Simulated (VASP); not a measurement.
# SrTl in VASP: further runs, part 2 of 2

VASP 6.6.1. Earlier steps stand in the parts before.

**3. Single point, r2SCAN (strain +0.000 along x and y, -0.030 along z)**

Input file POSCAR:

```
SrTl
1.0
    4.0320000000      0.0000000000      0.0000000000
    0.0000000000      4.0320000000      0.0000000000
    0.0000000000      0.0000000000      3.9110400000
Sr Tl
1 1
Direct
    0.0000000000      0.0000000000      0.0000000000
    0.5000000000      0.5000000000      0.5000000000
```

Input file INCAR.step1:

```
SYSTEM = SrTl
PREC = Accurate
ENCUT = 520
ISMEAR = 0
SIGMA = 0.15
LREAL = .False.
LASPH = .True.
NELM = 100
NBANDS = 18
GGA = PE
ALGO = Normal
EDIFF = 1E-4
LWAVE = .True.
LCHARG = .False.
```

Input file INCAR.step2:

```
SYSTEM = SrTl
PREC = Accurate
ENCUT = 520
EDIFF = 1E-6
ISMEAR = 0
SIGMA = 0.15
LREAL = .False.
LASPH = .True.
NELM = 100
ALGO = Normal
ISIF = 2
LWAVE = .False.
LCHARG = .False.
METAGGA = R2SCAN
LMIXTAU = .True.
NBANDS = 18
ISTART = 1
```

Input file KPOINTS:

```
regular mesh
0
Gamma
  12 12 12
  0 0 0
```

Potentials or basis: VASP PAW PBE potentials, release 64 (Sr_sv, Tl_d).

Started as:

```sh
$ cat potpaw_PBE.64/Sr_sv/POTCAR potpaw_PBE.64/Tl_d/POTCAR > POTCAR
$ cp INCAR.step1 INCAR
$ mpirun -np 1 vasp_std > vasp.out
$ cp INCAR.step2 INCAR
$ mpirun -np 1 vasp_std > vasp.out
```

OUTCAR:

```text
SYSTEM = SrTl
   PREC = Accurate
   ENCUT = 520
   EDIFF = 1E-6
   ISMEAR = 0
   LREAL = .False.
   LASPH = .True.
   NELM = 100
   ISIF = 2
   METAGGA = R2SCAN
   ISTART = 1

 ion  position               nearest neighbor table
   1  0.000  0.000  0.000-   2 3.46   2 3.46   2 3.46   2 3.46   2 3.46   2 3.46   2 3.46   2 3.46

   2  0.500  0.500  0.500-   1 3.46   1 3.46   1 3.46   1 3.46   1 3.46   1 3.46   1 3.46   1 3.46

  LATTYP: Found a simple tetragonal cell.
 ALAT       =     4.0320000000
 C/A-ratio  =     0.9700000000

  Lattice vectors:

 A1 = (   4.0320000000,   0.0000000000,   0.0000000000)
 A2 = (   0.0000000000,   4.0320000000,   0.0000000000)
 A3 = (   0.0000000000,   0.0000000000,   3.9110400000)

Analysis of symmetry for initial positions (statically):
=====================================================================
 Subroutine PRICEL returns:
 Original cell was already a primitive cell.

 Routine SETGRP: Setting up the symmetry group for a
 simple tetragonal supercell.

 Subroutine GETGRP returns: Found 16 space group operations
 (whereof 16 operations were pure point group operations)
 out of a pool of 16 trial point group operations.

The static configuration has the point symmetry D_4h.

Analysis of symmetry for dynamics (positions and initial velocities):
=====================================================================
 Subroutine PRICEL returns:
 Original cell was already a primitive cell.

 Routine SETGRP: Setting up the symmetry group for a
 simple tetragonal supercell.

 Subroutine GETGRP returns: Found 16 space group operations
 (whereof 16 operations were pure point group operations)
 out of a pool of 16 trial point group operations.

The dynamic configuration has the point symmetry D_4h.

 Subroutine INISYM returns: Found 16 space group operations
 (whereof 16 operations are pure point group operations),
 and found     1 'primitive' translations

----------------------------------------------------------------------------------------

[... 113 lines left out ...]
  volume/ion in A,a.u.               =      31.79       214.54
  Fermi-wavevector in a.u.,A,eV,Ry     =   1.166468  2.204306 18.512750  1.360649
  Thomas-Fermi vector in A             =   2.302981
   LORBIT       =      0    0 simple, 1 ext, 2 COOP (PROOUT), +10 PAW based schemes
   METAGGA = R2SCAN    functional components
   LHFCALC =     F    Hartree Fock is set to
   AEXX    =    0.0000 exact exchange contribution
   IVDW    =     0    specifies the selected vdW correction
   LEPSILON=     F    determine dielectric tensor
   LRPA    =     F    only Hartree local field effects (RPA)
 non-spin polarized calculation
 Gauss-broadening in eV      SIGMA  =   0.15
  energy-cutoff  :      520.00
  volume of cell :       63.58
 maximum number of plane-waves:      1733
 NGX is ok and might be reduce to    30
   NGX = 15   NGY = 15   NGZ = 15

 number of electron      23.0000002 magnetization

 Free energy of the ion-electron system (eV)
  ---------------------------------------------------
  ext. energy  EPLUGINS =         0.00000000
  ---------------------------------------------------
  free energy    TOTEN  =       -69.29841159 eV

  energy without entropy =      -69.28506579  energy(sigma->0) =      -69.29173869

 E-fermi :   4.6855     XC(G=0): -10.0512

 val. band max:        4.6704730455   @ k =   0.2500   0.1667   0.5000
 cond. band min:       4.7032556768   @ k =   0.3333   0.1667   0.2500
 fundamental gap:      0.0327826314
 Fermi energy:         4.6855482192

 k-point     1 :       0.0000    0.0000    0.0000
  band No.  band energies     occupation
      1     -32.5613      2.00000
      2     -13.9021      2.00000
      3     -13.9021      2.00000
      4     -13.8834      2.00000
      5      -7.3333      2.00000
      6      -7.3129      2.00000
[... 481 lines left out ...]
      5      -7.2809      2.00000
      6      -7.2596      2.00000
[... 10 lines left out ...]
     17      10.7146      0.00000
     18      11.6467      0.00000

 [... further k-points ...]

------------------------ aborting loop because EDIFF is reached ----------------------------------------

  FORCE on cell =-STRESS in cart. coord.  units (eV):
  Direction    XX          YY          ZZ          XY          YZ          ZX
  --------------------------------------------------------------------------------------
  -------------------------------------------------------------------------------------
  Total        0.6314109      0.6314109      0.9389824      0.0000000      0.0000000      0.0000000
  in kB       15.9107022     15.9107022     23.6610898      0.0000000      0.0000000      0.0000000
  external PRESSURE =      18.4941647 kB  Pullay stress =       0.0000000 kB

 VOLUME and BASIS-vectors are now :
 -----------------------------------------------------------------------------
  energy-cutoff  :      520.00
  volume of cell :       63.58
      direct lattice vectors                 reciprocal lattice vectors
     4.032000000  0.000000000  0.000000000     0.248015873  0.000000000  0.000000000
     0.000000000  4.032000000  0.000000000     0.000000000  0.248015873  0.000000000
     0.000000000  0.000000000  3.911040000     0.000000000  0.000000000  0.255686467

 POSITION                                       TOTAL-FORCE (eV/Angst)
 -----------------------------------------------------------------------------------
      0.00000      0.00000      0.00000         0.000000      0.000000      0.000000
      2.01600      2.01600      1.95552         0.000000      0.000000      0.000000
 -----------------------------------------------------------------------------------
    total drift:                                0.000000      0.000000      0.000000

  FREE ENERGIE OF THE ION-ELECTRON SYSTEM (eV)
  ---------------------------------------------------
  free  energy   TOTEN  =       -69.2984115928 eV

  energy  without entropy=      -69.2850657866  energy(sigma->0) =      -69.29173869
```

It took 5.2 min on 1 thread of AMD EPYC 9R45 (Zen 5), shared host; peak memory 0.32 GiB.

Results:

```
Free energy            : -69.2984 eV
Pressure               : 1.8 GPa
Band gap on the k mesh : zero (an odd number of electrons rules out a gap without spin polarisation)
```

Stress tensor (GPa, compression positive):
```
1.59 0.00 0.00
0.00 1.59 0.00
0.00 0.00 2.37
```

Levels at points of the mesh, in eV from the Fermi level:
```csv
k point,band 10,band 11,band 12,band 13,band 14,band 15
"(0.00, 0.00, 0.00)",-8.46,1.46,1.50,2.90,2.90,3.44
"(0.50, 0.00, 0.00)",-6.87,-3.14,1.59,1.89,2.05,5.59
"(0.50, 0.50, 0.00)",-6.45,-1.04,-1.04,1.28,4.27,4.27
"(0.00, 0.00, 0.50)",-6.70,-3.09,1.65,1.65,1.98,5.45
"(0.50, 0.00, 0.50)",-6.28,-1.03,-0.90,1.43,3.95,4.10
"(0.50, 0.50, 0.50)",-4.87,-1.68,-1.67,-1.67,4.97,4.97
```

Caveat: the cell differs from its parent crystal (strain +0.000 along x and y, -0.030 along z); the PAW data sets were made with another functional, which shifts forces and pressure a little; spin-orbit coupling is left out, which moves the levels of the heavy elements.

**4. Single point, r2SCAN (strain +0.030 along x and y, -0.030 along z)**

Input file POSCAR:

```
SrTl
1.0
    4.1529600000      0.0000000000      0.0000000000
    0.0000000000      4.1529600000      0.0000000000
    0.0000000000      0.0000000000      3.9110400000
Sr Tl
1 1
Direct
    0.0000000000      0.0000000000      0.0000000000
    0.5000000000      0.5000000000      0.5000000000
```

Input file INCAR.step1:

```
PREC = Accurate
ENCUT = 520
ISMEAR = 0
SIGMA = 0.15
LREAL = False
LASPH = True
NELM = 100
NBANDS = 18
GGA = PE
ALGO = Normal
EDIFF = 1E-4
LWAVE = True
LCHARG = False
```

Input file INCAR.step2:

```
PREC = Accurate
ENCUT = 520
EDIFF = 1E-7
ISMEAR = 0
SIGMA = 0.15
LREAL = False
LASPH = True
NELM = 100
ALGO = Normal
ISIF = 2
LWAVE = False
LCHARG = False
METAGGA = R2SCAN
LMIXTAU = True
NBANDS = 18
ISTART = 1
```

Input file KPOINTS:

```
Automatic mesh
0
Gamma
  12 12 12
```

Started as:

```sh
$ cat potpaw_PBE.64/Sr_sv/POTCAR potpaw_PBE.64/Tl_d/POTCAR > POTCAR
$ cp INCAR.step1 INCAR
$ mpirun -np 1 vasp_std > vasp.out
$ cp INCAR.step2 INCAR
$ mpirun -np 1 vasp_std > vasp.out
```

It took 6 min on 1 thread of AMD EPYC 9R45 (Zen 5), shared host; peak memory 0.35 GiB.

The run converged. Its results:

```
Free energy            : -69.3103 eV
Pressure               : -0.1 GPa
Band gap on the k mesh : zero (an odd number of electrons rules out a gap without spin polarisation)
```

Stress tensor (GPa, compression positive):
```
-0.58  0.00  0.00
 0.00 -0.58  0.00
 0.00  0.00  0.78
```

Levels at points of the mesh, in eV from the Fermi level:
```tsv
k point	band 9	band 10	band 11	band 12	band 13	band 14	band 15	band 16
(0.00, 0.00, 0.00)	-11.79	-8.23	1.46	1.50	2.59	2.59	3.62	4.92
(0.50, 0.00, 0.00)	-11.77	-6.84	-3.03	1.44	1.89	2.32	5.46	5.88
(0.50, 0.50, 0.00)	-11.68	-6.44	-1.07	-1.07	1.10	4.31	4.31	5.26
(0.00, 0.00, 0.50)	-11.73	-6.52	-2.90	1.55	1.55	2.08	5.21	6.53
(0.50, 0.00, 0.50)	-11.65	-6.12	-1.03	-0.80	1.42	3.69	3.98	4.58
(0.50, 0.50, 0.50)	-11.64	-4.91	-1.52	-1.49	-1.49	4.65	4.65	4.74
```

Caveat: the cell differs from its parent crystal (strain +0.030 along x and y, -0.030 along z); the PAW data sets were made with another functional, which shifts forces and pressure a little; spin-orbit coupling is left out, which moves the levels of the heavy elements.

**5. Summary**

| cell | gap on the mesh (eV) | pressure (GPa) |
| --- | --- | --- |
| a = 3.911 Å, 2 atoms | none | 4.5 |
| a = 4.032, b = 4.032, c = 3.911 Å, 2 atoms | none | 1.8 |
| a = 4.153, b = 4.153, c = 3.911 Å, 2 atoms | none | -0.1 |

Alike in all rows: task single point; level r2SCAN; potentials or basis VASP PAW PBE potentials, release 64 (Sr_sv, Tl_d); no spin polarisation; k mesh 12 × 12 × 12; cutoff (eV) 520; smearing gaussian 0.15 eV.

Caveats: the PAW data sets were made with another functional, which shifts forces and pressure a little; spin-orbit coupling is left out, which moves the levels of the heavy elements; the cell stands under pressure (at least some runs).

Total energies depend on the potentials used, so only differences within one code and one set of settings carry meaning.

The gap in the log of VASP goes by the Fermi energy; the results here count the filled bands.